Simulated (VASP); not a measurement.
# MgF2 (Sellaite): NMR shieldings, part 3 of 5

Wanted: the shieldings and field gradients at the nuclei of MgF2 (Sellaite). The cell is of the rutile type, one of the forms listed for this formula, which need not be the common one. The start is a cell from a database of measured crystal structures.

VASP 6.6.1, plane waves and PAW; the level of theory is named at each step.

So far. Step 2 (Ground state): The cell has a gap of 7.09 eV on this mesh and a pressure of +3.7 GPa, which holds the misfit of the given cell and coordinates with this functional, and any error of cutoff, mesh and data sets.

## Step 3: Shielding tensors (continued)

Level of this step: chemical shifts by linear response (GIPAW), PBE; plane waves and PAW (Mg, F) (VASP).

From OUTCAR (step 3):

```text
 Found     30 irreducible k-points:

   k-points           NKPTS =     30   k-points in BZ     NKDIM =     30   number of bands    NBANDS=     22

   ENCUT  =  560.0 eV  41.16 Ry    6.42 a.u.   8.92  8.92  5.89*2*pi/ulx,y,z

   NELECT =      32.0000    total number of electrons

  Total        1.4659840      1.4659840      1.5565180     -0.0000000      0.0000000      0.0000000
  in kB       35.9775680     35.9775680     38.1994162     -0.0000000      0.0000000      0.0000000
  external PRESSURE =      36.7181841 kB  Pullay stress =       0.0000000 kB

  energy-cutoff  :      560.00
  volume of cell :       65.28
      direct lattice vectors                 reciprocal lattice vectors
     4.625000000  0.000000000  0.000000000     0.216216216  0.000000000  0.000000000
     0.000000000  4.625000000  0.000000000     0.000000000  0.216216216  0.000000000
     0.000000000  0.000000000  3.052000000     0.000000000  0.000000000  0.327653997

 POSITION                                       TOTAL-FORCE (eV/Angst)
 -----------------------------------------------------------------------------------
      2.31250      2.31250      1.52600         0.000000      0.000000      0.000000
      0.00000      0.00000      0.00000         0.000000      0.000000      0.000000
      3.71387      0.91113      1.52600        -0.015001      0.015001     -0.000000
      3.22363      3.22363      0.00000         0.015001      0.015001     -0.000000
      0.91113      3.71387      1.52600         0.015001     -0.015001      0.000000
      1.40137      1.40137      0.00000        -0.015001     -0.015001      0.000000
 -----------------------------------------------------------------------------------
    total drift:                                0.000000     -0.000000     -0.000000

 Electric field gradients after diagonalization (V/A^2)
 (convention: |V_zz| > |V_xx| > |V_yy|)
----------------------------------------------------------------------
 ion       V_xx      V_yy      V_zz     asymmetry (V_yy - V_xx)/ V_zz
----------------------------------------------------------------------
   1      -4.821    -1.636     6.457       0.493
   2      -4.821    -1.636     6.457       0.493
   3      31.999    16.126   -48.125       0.330
   4      31.999    16.126   -48.125       0.330
   5      31.999    16.126   -48.125       0.330
   6      31.999    16.126   -48.125       0.330
----------------------------------------------------------------------

  ORBITAL MAGNETIC SUSCEPTIBILITY, excluding core contribution
 -------------------------------------------------------------
  Approximate magnetic susceptibility, pGv (10^-6 cm^3/mole)
     1        -31.846662          0.000000          0.000000
     2         -0.000000        -31.846662          0.000000
     3          0.000000          0.000000        -30.871607
 -------------------------------------------------------------
  Approximate magnetic susceptibility, vGv (10^-6 cm^3/mole)
     1        -35.076330         -0.000000          0.000000
     2         -0.000000        -35.076330          0.000000
     3          0.000000          0.000000        -33.595651

  CSA tensor (J. Mason, Solid State Nucl. Magn. Reson. 2, 285 (1993))
  for chemical shielding  (including the isotropic core contribution)

  BDIR labels direction of applied magnetic field (i.e. B0)
  For BDIR==1, B0 along x-axis, etc.
  Induced field listed along cartesian directions for each BDIR
 ------------------------------------------------------------------------------------------
                 EXCLUDING G=0 CONTRIBUTION              INCLUDING G=0 CONTRIBUTION
 ------------------------------------------------------------------------------------------
  ion  BDIR            X           Y           Z                X           Y           Z
          (   iso_shield        span        skew ) (   iso_shield        span        skew )
 ------------------------------------------------------------------------------------------
    1     1     566.2576     -4.3688      0.0000         574.7431     -4.3688      0.0000
          2      -4.3688    566.2576      0.0000          -4.3688    574.7431      0.0000
          3       0.0000      0.0000    574.7554           0.0000      0.0000    583.0331
          (     569.0902     12.8666     -0.3582 ) (     577.5064     12.6588     -0.3805 )

    2     1     566.2576      4.3688      0.0000         574.7431      4.3688      0.0000
          2       4.3688    566.2576      0.0000           4.3688    574.7431      0.0000
          3       0.0000      0.0000    574.7554           0.0000      0.0000    583.0331
          (     569.0902     12.8666     -0.3582 ) (     577.5064     12.6588     -0.3805 )

    3     1     354.5579    -17.2043      0.0000         363.0434    -17.2043      0.0000
          2     -17.2043    354.5579      0.0000         -17.2043    363.0434      0.0000
          3       0.0000      0.0000    352.0104           0.0000      0.0000    360.2881
          (     353.7088     34.4085      0.1481 ) (     362.1250     34.4085      0.1601 )

    4     1     354.5579     17.2043      0.0000         363.0434     17.2043      0.0000
          2      17.2043    354.5579      0.0000          17.2043    363.0434      0.0000
          3       0.0000      0.0000    352.0104           0.0000      0.0000    360.2881
          (     353.7088     34.4085      0.1481 ) (     362.1250     34.4085      0.1601 )

    5     1     354.5579    -17.2043      0.0000         363.0434    -17.2043      0.0000
          2     -17.2043    354.5579      0.0000         -17.2043    363.0434      0.0000
          3       0.0000      0.0000    352.0104           0.0000      0.0000    360.2881
          (     353.7088     34.4085      0.1481 ) (     362.1250     34.4085      0.1601 )

    6     1     354.5579     17.2043      0.0000         363.0434     17.2043      0.0000
          2      17.2043    354.5579      0.0000          17.2043    363.0434      0.0000
          3       0.0000      0.0000    352.0104           0.0000      0.0000    360.2881
          (     353.7088     34.4085      0.1481 ) (     362.1250     34.4085      0.1601 )
 ------------------------------------------------------------------------------------------

[... 5 parts as in an earlier step ...]

[... 2 further parts left out ...]
```

This step gave:

```yaml
fermi_energy: -1.150 eV
pressure: 3.672 GPa
```

Valence and core; the G = 0 term is that of a spherical sample. NMR shielding, by row:

```csv
atom,isotropic shielding (ppm),span (ppm),skew,isotropic shielding without the G = 0 term (ppm)
Mg1,577.5,12.66,-0.3805,569.1
Mg2,577.5,12.66,-0.3805,569.1
F3,362.1,34.41,0.1601,353.7
F4,362.1,34.41,0.1601,353.7
F5,362.1,34.41,0.1601,353.7
F6,362.1,34.41,0.1601,353.7
```

Ordered as |Vzz| ≥ |Vxx| ≥ |Vyy|, the program's way. Electric field gradients, by row:

```
atom  Vxx (V/Å²)  Vyy (V/Å²)  Vzz (V/Å²)  asymmetry
 Mg1      -4.821      -1.636       6.457      0.493
 Mg2      -4.821      -1.636       6.457      0.493
  F3          32       16.13      -48.12       0.33
  F4          32       16.13      -48.12       0.33
  F5          32       16.13      -48.12       0.33
  F6          32       16.13      -48.12       0.33
```

Wall times in the study that this comes from, which may hold more runs than are used here (VASP, MgF2, 6 atoms), all on 2 MPI ranks of AMD EPYC 7R43 (Zen 3), shared host:

| run | level | k-mesh | cutoff | wall time |
| --- | --- | --- | --- | --- |
| SCF | PBE | 4×4×6 | 520 eV | 20 s |
| NMR shieldings and field gradients | PBE | 4×4×8 | 560 eV | 11 min |
| NMR shieldings and field gradients | LDA | 4×4×8 | 560 eV | 10 min |

(Part 3 of 5 ends here.)

[Lines on the potential files, build, host, timing and source positions are cut from VASP's logs without a mark.]

[Logs are printed without paths, hosts, clocks, repeated set-up lines and the standing remarks that a program may print on its own settings, such as how far it seeks lower states.]

[Hosts, paths, dates, database ids (printed as entryN), source tags and the programs' standing remarks are cut or masked in the printed files.]
